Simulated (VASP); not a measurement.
# SiC (Moissanite): exact exchange and RPA correlation, part 3 of 7

Aim: total energies of SiC (Moissanite) from exact exchange and RPA correlation, beside cheaper functionals. The scan starts from a database cell, scaled to the smallest volume of the series. The cell is of the wurtzite type, one of the forms listed for this formula. The start is a cell from a database of measured crystal structures.

VASP 6.6.1, plane waves and PAW; the level of theory is named at each step.

So far. Step 7 (Orbitals for comparison: HSE06, volume ratio 0.92): The run ends at a pressure of 16.71 GPa, with forces up to 0.87 eV/Å. Step 8 (Comparison: HSE06, volume ratio 0.92): Its energy is -8.6692 eV an atom, on a zero of its own.

### 9. Orbitals, volume ratio 0.96

This step: LDA; plane waves and PAW (Si_GW, C_GW) (VASP 6.6.1).

The same chain follows at a volume ratio of 0.96.

The input, INCAR:

```
SYSTEM = SiC
PREC = Accurate
ENCUT = 460
EDIFF = 1E-08
NELM = 100
ISMEAR = 0
SIGMA = 0.05
LREAL = .FALSE.
ALGO = Normal
GGA = CA
NBANDS = 14
LORBIT = 11
LWAVE = .TRUE.
LCHARG = .FALSE.
KPAR = 4
```

The input, POSCAR:

```
SiC
1.0
    3.0344273363      0.0000000000      0.0000000000
   -1.5172136681      2.6278911591      0.0000000000
    0.0000000000      0.0000000000      4.9797754205
Si C
2 2
Direct
    0.6666666667      0.3333333333      0.5000000000
    0.3333333333      0.6666666667      0.0000000000
    0.6666666667      0.3333333333      0.8850000000
    0.3333333333      0.6666666667      0.3850000000
```

The input, KPOINTS:

```
Automatic mesh
0
Gamma
6 6 3
0 0 0
```

The projector-augmented-wave data sets are Si_GW and C_GW (LDA family, release 64).

On the command line:

```console
$ mpirun -np 4 vasp_std
```

The program printed:

```text
[... set-up lines as in an earlier step ...]
 entering main loop
       N       E                     dE             d eps       ncg     rms          rms(c)
DAV:   1     0.277331385874E+02    0.27733E+02   -0.68969E+03   462   0.954E+02
DAV:   2    -0.344145745912E+02   -0.62148E+02   -0.55125E+02   632   0.215E+02
DAV:   3    -0.375279931346E+02   -0.31134E+01   -0.30759E+01   560   0.431E+01
DAV:   4    -0.376498743714E+02   -0.12188E+00   -0.12175E+00   622   0.104E+01
[...]
DAV:  13    -0.332171265370E+02    0.30929E-06   -0.13967E-06   574   0.955E-03    0.248E-04
DAV:  14    -0.332171265579E+02   -0.20894E-07   -0.58746E-08   524   0.231E-03    0.212E-04
DAV:  15    -0.332171265598E+02   -0.19157E-08   -0.89259E-09   424   0.106E-03
   1 F= -.33217127E+02 E0= -.33217127E+02  d E =-.105133E-11
 writing wavefunctions
```

Wall time 3.2 s (4 MPI ranks of Intel Xeon Platinum 8259CL at 2.50GHz (Skylake/Cascade Lake), shared host); peak memory 0.52 GiB.

Parts of OUTCAR (step 9):

```text
  Total        1.7643801      1.7643801      0.2780869      0.0000000     -0.0000000      0.0000000
  in kB       71.1883385     71.1883385     11.2201115      0.0000000     -0.0000000      0.0000000
  external PRESSURE =      51.1989295 kB  Pullay stress =       0.0000000 kB

 POSITION                                       TOTAL-FORCE (eV/Angst)
 -----------------------------------------------------------------------------------
      1.51721      0.87596      2.48989        -0.000000      0.000000      0.800229
     -0.00000      1.75193      0.00000         0.000000     -0.000000      0.800229
      1.51721      0.87596      4.40710         0.000000     -0.000000     -0.800229
     -0.00000      1.75193      1.91721        -0.000000     -0.000000     -0.800229
 -----------------------------------------------------------------------------------
    total drift:                               -0.000000      0.000000      0.000117

  FREE ENERGIE OF THE ION-ELECTRON SYSTEM (eV)
  ---------------------------------------------------
  free  energy   TOTEN  =       -33.2171265598 eV

  energy  without entropy=      -33.2171265598  energy(sigma->0) =      -33.21712656

[... 1 part as in an earlier step ...]

[... 2 further parts left out ...]
[key lines of the parts left out:]
E-fermi :   8.7209
```

The printed pressure carries a basis-set error: in the mean of the scan, the starting functional's lies 0.9 GPa under the slope of its energy curve.

### 10. Exact exchange, volume ratio 0.96

This step: Hartree-Fock energy on LDA orbitals; plane waves and PAW (Si_GW, C_GW) (VASP 6.6.1).

Exact exchange at this point.

The input, INCAR:

```
SYSTEM = SiC
PREC = Accurate
ENCUT = 460
ISMEAR = 0
SIGMA = 0.05
LREAL = .FALSE.
GGA = CA
NBANDS = 14
ALGO = Eigenval
NELM = 1
LHFCALC = .TRUE.
AEXX = 1
ALDAC = 0
AGGAC = 0
PRECFOCK = Normal
LWAVE = .FALSE.
LCHARG = .FALSE.
```

POSCAR is that of step 9.

KPOINTS is that of step 9.

The run starts from files that an earlier step left in the folder.

On the command line:

```console
$ mpirun -np 4 vasp_std
```

The program printed:

```text
[banner, memory and clock lines left out]
running    4 mpi-ranks, on    1 nodes
[...]
LDA part: xc-table for (Slater(with rela. corr.)+CA(PZ))
 , standard interpolation
 [... a notice as in an earlier step ...]

 found WAVECAR, reading the header
  number of bands has changed, file:    14 present:    16
  trying to continue reading WAVECAR, but it might fail
 POSCAR, INCAR and KPOINTS ok, starting setup
[...]
reading WAVECAR
 random initialization beyond band           14
 the WAVECAR file was read successfully
 initial charge from wavefunction
 entering main loop
       N       E                     dE             d eps       ncg     rms          rms(c)
EIG:   1    -0.499631836549E+02   -0.49963E+02    0.00000E+00     0   0.000E+00
   1 F= -.49963184E+02 E0= -.49963184E+02  d E =-.741532E-16
```

Run time: 28 s. Hardware: 4 MPI ranks; peak memory 0.46 GiB; 1.8 min of CPU time.

Parts of OUTCAR (step 10):

```text
 POSITION                                       TOTAL-FORCE (eV/Angst)
 -----------------------------------------------------------------------------------
      1.51721      0.87596      2.48989         0.000000      0.000000      0.848586
     -0.00000      1.75193      0.00000        -0.000000      0.000000      0.848586
      1.51721      0.87596      4.40710        -0.000000     -0.000000     -0.848586
     -0.00000      1.75193      1.91721         0.000000     -0.000000     -0.848586
 -----------------------------------------------------------------------------------
    total drift:                                0.000000      0.000000      0.097207

  FREE ENERGIE OF THE ION-ELECTRON SYSTEM (eV)
  ---------------------------------------------------
  free  energy   TOTEN  =       -49.9631836549 eV

  energy  without entropy=      -49.9631836549  energy(sigma->0) =      -49.96318365

[... 2 parts as in an earlier step ...]

[... 1 further part left out ...]
[key lines of the parts left out:]
E-fermi :   8.7698
```

The Hartree-Fock energy on these orbitals is -12.4908 eV an atom.

### 11. Empty bands, volume ratio 0.96

This step: LDA; plane waves and PAW (Si_GW, C_GW) (VASP 6.6.1).

The empty bands are made again, for the run that follows.

The input, INCAR:

```
SYSTEM = SiC
PREC = Accurate
ENCUT = 460
ISMEAR = 0
SIGMA = 0.05
LREAL = .FALSE.
GGA = CA
NBANDS = 896
ALGO = Exact
NELM = 1
LWAVE = .TRUE.
LCHARG = .FALSE.
LOPTICS = .TRUE.
NEDOS = 1000
CSHIFT = 0.1
```

POSCAR is that of step 10.

KPOINTS is that of step 10.

On the command line:

```console
$ mpirun -np 4 vasp_std
```

The program printed:

```text
[banner, memory and clock lines left out]
running    4 mpi-ranks, on    1 nodes
[...]
LDA part: xc-table for (Slater(with rela. corr.)+CA(PZ))
 , standard interpolation
 found WAVECAR, reading the header
  number of bands has changed, file:    14 present:   896
  trying to continue reading WAVECAR, but it might fail
 POSCAR, INCAR and KPOINTS ok, starting setup
[...]
reading WAVECAR
 random initialization beyond band           14
 the WAVECAR file was read successfully
 initial charge from wavefunction
 entering main loop
       N       E                     dE             d eps       ncg     rms          rms(c)
DIA:   1    -0.332171265618E+02   -0.33217E+02    0.00000E+00     0   0.000E+00
   1 F= -.33217127E+02 E0= -.33217127E+02  d E =-.279462E-70
 writing wavefunctions
 optical routines
 imaginary and real dielectric function
 recalculating local potential from charge density
 direction            1
 direction            2
 direction            3
```

Run time: 13 s. Hardware: 4 MPI ranks; peak memory 0.89 GiB.

OUTCAR, selected parts (step 11):

```text
  Total        1.7643117      1.7643117      0.2780068      0.0000000      0.0000000      0.0000000
  in kB       71.1855780     71.1855780     11.2168824      0.0000000      0.0000000      0.0000000
  external PRESSURE =      51.1960128 kB  Pullay stress =       0.0000000 kB

 POSITION                                       TOTAL-FORCE (eV/Angst)
 -----------------------------------------------------------------------------------
      1.51721      0.87596      2.48989         0.000000     -0.000000      0.800230
     -0.00000      1.75193      0.00000        -0.000000     -0.000000      0.800230
      1.51721      0.87596      4.40710        -0.000000      0.000000     -0.800230
     -0.00000      1.75193      1.91721         0.000000     -0.000000     -0.800230
 -----------------------------------------------------------------------------------
    total drift:                               -0.000000      0.000000      0.000107

  FREE ENERGIE OF THE ION-ELECTRON SYSTEM (eV)
  ---------------------------------------------------
  free  energy   TOTEN  =       -33.2171265618 eV

  energy  without entropy=      -33.2171265618  energy(sigma->0) =      -33.21712656

[... 1 part as in an earlier step ...]

[... 2 further parts left out ...]
[key lines of the parts left out:]
E-fermi :   9.1220
```

WAVECAR now holds 896 bands for 16 electrons.

### 12. RPA correlation, volume ratio 0.96

This step: RPA correlation on LDA orbitals; plane waves and PAW (Si_GW, C_GW) (VASP 6.6.1).

RPA correlation at this point.

The input, INCAR:

```
SYSTEM = SiC
PREC = Accurate
ENCUT = 460
ISMEAR = 0
SIGMA = 0.05
LREAL = .FALSE.
GGA = CA
NBANDS = 896
ALGO = ACFDT
ENCUTGW = 200
NOMEGA = 12
PRECFOCK = Fast
LWAVE = .FALSE.
LCHARG = .FALSE.
```

POSCAR is that of step 11.

KPOINTS is that of step 11.

On the command line:

```console
$ mpirun -np 4 vasp_std
```

The program printed:

```text
[banner, memory and clock lines left out]
running    4 mpi-ranks, on    1 nodes
[...]
LDA part: xc-table for (Slater(with rela. corr.)+CA(PZ))
 , standard interpolation
 found WAVECAR, reading the header
 POSCAR, INCAR and KPOINTS ok, starting setup
[...]
reading WAVECAR
 the WAVECAR file was read successfully
 initial charge from wavefunction
 available memory per node:    132.26 GB, setting MAXMEM to    135436

 The Fermi energy was updated, please check that it is located mid-gap
 values below the HOMO (VB) or above the LUMO (CB) will cause erroneous energies
 E-fermi :   9.5626

 the WAVEDER file was read successfully
 set NWRITE>2 for more details about minimax calculation
 number of imaginary grid points requested:      12
 number of distinct grids requested:  1
 quadrature errors minimized for energies in [ 0.212E+01, 0.460E+03 ]
 bosonic grid (T=0, re) determined with error: 0.2557E-07
 bosonic grid (re): 0.2557E-07
       0.4924       1.5958       3.0940       5.3921       9.1603
[...]
NQ=   8    0.0000    0.0000    0.3333,
|.........|.........|.........|.........
 performed      73648000 updates of chi_q(r,r)
 total number of BLAS operations      38209.92 Gflops
NQ=   9    0.1667   -0.0000    0.3333,
|.........|.........|.........|.........
 performed      82854000 updates of chi_q(r,r)
 total number of BLAS operations      43188.95 Gflops
NQ=  10    0.3333   -0.0000    0.3333,
|.........|.........|.........|.........
 performed      92060000 updates of chi_q(r,r)
 total number of BLAS operations      48015.96 Gflops
NQ=  11    0.5000   -0.0000    0.3333,
|.........|.........|.........|.........
 performed     101266000 updates of chi_q(r,r)
 total number of BLAS operations      52401.04 Gflops
NQ=  12    0.1667    0.1667    0.3333,
|.........|.........|.........|.........
 performed     110472000 updates of chi_q(r,r)
 total number of BLAS operations      57380.07 Gflops
NQ=  13    0.3333    0.1667    0.3333,
|.........|.........|.........|.........
 performed     119678000 updates of chi_q(r,r)
 total number of BLAS operations      62131.94 Gflops
NQ=  14    0.3333    0.3333    0.3333,
|.........|.........|.........|.........
 performed     128884000 updates of chi_q(r,r)
 total number of BLAS operations      66481.16 Gflops
 entering main loop
```

Wall time 10 min (4 MPI ranks); peak memory 2.2 GiB.

OUTCAR, selected parts (step 12):

```text
      cutoff energy     smooth cutoff   RPA   correlation   Hartree contr. to MP2
---------------------------------------------------------------------------------
            200.000           160.000      -24.5717988750      -39.1355105066
            190.476           152.381      -24.4423875526      -38.9945332494
            181.406           145.125      -24.3035759541      -38.8421402528
            172.768           138.214      -24.1544402249      -38.6770606891
            164.541           131.632      -23.9961883948      -38.5003023799
            156.705           125.364      -23.8257131614      -38.3081321633
            149.243           119.394      -23.6457164228      -38.1033859143
            142.136           113.709      -23.4535382758      -37.8827761792
  linear regression

[... 2 parts as in an earlier step ...]

[... 2 further parts left out ...]
[key lines of the parts left out:]
E-fermi :   9.5626
```

Extrapolated by the program to an infinite response cutoff, the correlation energy is -6.5602 eV an atom, -5 meV against the point before. With exact exchange the total is -19.0510 eV an atom.

### 13. Comparison: r2SCAN, volume ratio 0.96

This step: r2SCAN; plane waves and PAW (Si_GW, C_GW) (VASP 6.6.1).

The comparison at this point.

The input, INCAR:

```
SYSTEM = SiC
PREC = Accurate
ENCUT = 460
EDIFF = 1E-06
NELM = 100
ISMEAR = 0
SIGMA = 0.05
LREAL = .FALSE.
ALGO = Normal
METAGGA = R2SCAN
LASPH = .TRUE.
NBANDS = 14
LWAVE = .FALSE.
LCHARG = .FALSE.
KPAR = 4
```

POSCAR is that of step 12.

KPOINTS is that of step 12.

On the command line:

```console
$ mpirun -np 4 vasp_std
```

The program printed:

```text
[banner, memory and clock lines left out]
running    4 mpi-ranks, on    1 nodes
[...]
[... a notice as in an earlier step ...]

 LDA part: xc-table for (None), standard interpolation
 POSCAR, INCAR and KPOINTS ok, starting setup
[...]
entering main loop
       N       E                     dE             d eps       ncg     rms          rms(c)
DAV:   1    -0.594187391150E+02   -0.59419E+02   -0.71238E+03   468   0.986E+02
DAV:   2    -0.122815020051E+03   -0.63396E+02   -0.55922E+02   632   0.222E+02
DAV:   3    -0.125979956208E+03   -0.31649E+01   -0.31269E+01   560   0.442E+01
DAV:   4    -0.126102458330E+03   -0.12250E+00   -0.12237E+00   612   0.107E+01
[...]
DAV:  11    -0.118622468587E+03    0.88117E-04   -0.28788E-04   554   0.160E-01    0.120E-02
DAV:  12    -0.118622471255E+03   -0.26684E-05   -0.22850E-05   622   0.435E-02    0.376E-03
DAV:  13    -0.118622471922E+03   -0.66651E-06   -0.18954E-06   458   0.124E-02
   1 F= -.11862247E+03 E0= -.11862247E+03  d E =-.167837E-14
```

Elapsed: 12 s, on 4 MPI ranks; peak memory 0.59 GiB; 44 s of CPU time.

OUTCAR, selected parts (step 13):

```text
  Total        2.6290864      2.6290864      1.2060010      0.0000000      0.0000000      0.0000000
  in kB      106.0770816    106.0770816     48.6591332      0.0000000      0.0000000      0.0000000
  external PRESSURE =      86.9377654 kB  Pullay stress =       0.0000000 kB

 POSITION                                       TOTAL-FORCE (eV/Angst)
 -----------------------------------------------------------------------------------
      1.51721      0.87596      2.48989         0.000000     -0.000000      0.832217
     -0.00000      1.75193      0.00000        -0.000000      0.000000      0.832217
      1.51721      0.87596      4.40710        -0.000000      0.000000     -0.832217
     -0.00000      1.75193      1.91721        -0.000000      0.000000     -0.832217
 -----------------------------------------------------------------------------------
    total drift:                                0.000000      0.000000      0.000284

  FREE ENERGIE OF THE ION-ELECTRON SYSTEM (eV)
  ---------------------------------------------------
  free  energy   TOTEN  =      -118.6224719218 eV

  energy  without entropy=     -118.6224719218  energy(sigma->0) =     -118.62247192

[... 2 parts as in an earlier step ...]

[... 1 further part left out ...]
[key lines of the parts left out:]
E-fermi :   8.8686
```

Its energy is -29.6556 eV an atom, on a zero of its own.

### 14. Orbitals for comparison: HSE06, volume ratio 0.96

This step: LDA; plane waves and PAW (Si_GW, C_GW) (VASP 6.6.1).

Starting orbitals, as before.

The input, INCAR:

```
SYSTEM = SiC
PREC = Accurate
ENCUT = 460
EDIFF = 1E-05
NELM = 100
ISMEAR = 0
SIGMA = 0.05
LREAL = .FALSE.
ALGO = Normal
GGA = CA
NBANDS = 14
LORBIT = 11
LWAVE = .TRUE.
LCHARG = .FALSE.
KPAR = 4
```

POSCAR is that of step 13.

KPOINTS is that of step 13.

On the command line:

```console
$ mpirun -np 4 vasp_std
```

The program printed:

```text
[... set-up lines as in an earlier step ...]
 entering main loop
       N       E                     dE             d eps       ncg     rms          rms(c)
[... 11 cycles as in an earlier step ...]
DAV:  12    -0.332171265921E+02    0.17040E-06   -0.57928E-06   412   0.281E-02
   1 F= -.33217127E+02 E0= -.33217127E+02  d E =-.110155E-11
 writing wavefunctions
```

Wall time 3 s (4 MPI ranks); peak memory 0.52 GiB; 9.7 s of CPU time.

From OUTCAR (step 14):

```text
  Total        1.7622425      1.7622425      0.2765406      0.0000000      0.0000000      0.0000000
  in kB       71.1020904     71.1020904     11.1577249      0.0000000      0.0000000      0.0000000
  external PRESSURE =      51.1206352 kB  Pullay stress =       0.0000000 kB

 POSITION                                       TOTAL-FORCE (eV/Angst)
 -----------------------------------------------------------------------------------
      1.51721      0.87596      2.48989         0.000000     -0.000000      0.800140
     -0.00000      1.75193      0.00000        -0.000000      0.000000      0.800140
      1.51721      0.87596      4.40710        -0.000000      0.000000     -0.800140
     -0.00000      1.75193      1.91721         0.000000     -0.000000     -0.800140
 -----------------------------------------------------------------------------------
    total drift:                               -0.000000      0.000000      0.000691

  FREE ENERGIE OF THE ION-ELECTRON SYSTEM (eV)
  ---------------------------------------------------
  free  energy   TOTEN  =       -33.2171265921 eV

  energy  without entropy=      -33.2171265921  energy(sigma->0) =      -33.21712659

[... 2 parts as in an earlier step ...]

[... 1 further part left out ...]
[key lines of the parts left out:]
E-fermi :   8.7210
```

The run ends at a pressure of 5.11 GPa, with forces up to 0.80 eV/Å.

### 15. Comparison: HSE06, volume ratio 0.96

This step: HSE06; plane waves and PAW (Si_GW, C_GW) (VASP 6.6.1).

The comparison at this point.

The input, INCAR:

```
SYSTEM = SiC
PREC = Accurate
ENCUT = 460
EDIFF = 1E-06
NELM = 100
ISMEAR = 0
SIGMA = 0.05
LREAL = .FALSE.
ALGO = Normal
LHFCALC = .TRUE.
AEXX = 0.25
GGA = PE
HFSCREEN = 0.2
LASPH = .TRUE.
NBANDS = 14
PRECFOCK = Fast
LWAVE = .FALSE.
LCHARG = .FALSE.
KPAR = 4
```

POSCAR is that of step 14.

KPOINTS is that of step 14.

The WAVECAR or CHGCAR of an earlier step is read.

On the command line:

```console
$ mpirun -np 4 vasp_std
```

The program printed:

```text
[... set-up lines as in an earlier step ...]
 entering main loop
       N       E                     dE             d eps       ncg     rms          rms(c)
DAV:   1    -0.348226871294E+02   -0.34823E+02   -0.10014E+00   470   0.135E+01    0.594E-01
DAV:   2    -0.348301599919E+02   -0.74729E-02   -0.43012E-02   542   0.180E+00    0.411E-01
DAV:   3    -0.348267996877E+02    0.33603E-02   -0.34743E-03   654   0.553E-01    0.244E-01
DAV:   4    -0.348259762169E+02    0.82347E-03   -0.75646E-04   636   0.209E-01    0.148E-01
[...]
DAV:   8    -0.348255964629E+02    0.93268E-05   -0.31593E-06   522   0.235E-02    0.173E-02
DAV:   9    -0.348255934974E+02    0.29655E-05   -0.75018E-07   358   0.126E-02    0.103E-02
DAV:  10    -0.348255926610E+02    0.83641E-06   -0.61079E-07   340   0.804E-03
   1 F= -.34825593E+02 E0= -.34825593E+02  d E =-.269389E-13
```

Run time: 88 s. Hardware: 4 MPI ranks; peak memory 0.99 GiB; 5.8 min of CPU time.

From OUTCAR (step 15):

```text
 POSITION                                       TOTAL-FORCE (eV/Angst)
 -----------------------------------------------------------------------------------
      1.51721      0.87596      2.48989         0.000000      0.000000      0.834492
     -0.00000      1.75193      0.00000        -0.000000      0.000000      0.834492
      1.51721      0.87596      4.40710        -0.000000      0.000000     -0.834492
     -0.00000      1.75193      1.91721         0.000000     -0.000000     -0.834492
 -----------------------------------------------------------------------------------
    total drift:                                0.000000     -0.000000      0.001764

  FREE ENERGIE OF THE ION-ELECTRON SYSTEM (eV)
  ---------------------------------------------------
  free  energy   TOTEN  =       -34.8255926610 eV

  energy  without entropy=      -34.8255926610  energy(sigma->0) =      -34.82559266

[... 2 parts as in an earlier step ...]

[... 1 further part left out ...]
[key lines of the parts left out:]
E-fermi :   8.3710
```

Its energy is -8.7064 eV an atom, on a zero of its own.

(Part 3 of 7 ends here.)

[Lines on the potential files, build, host, timing and source positions are cut from VASP's logs without a mark.]

[Logs are printed without paths, hosts, clocks, repeated set-up lines and the standing remarks that a program may print on its own settings, such as how far it seeks lower states.]

[Hosts, paths, dates, database ids (printed as entryN), source tags and the programs' standing remarks are cut or masked in the printed files.]

[Pressures printed for these runs are not shown converged in the cutoff: they can be off by several GPa and have the wrong sign.]
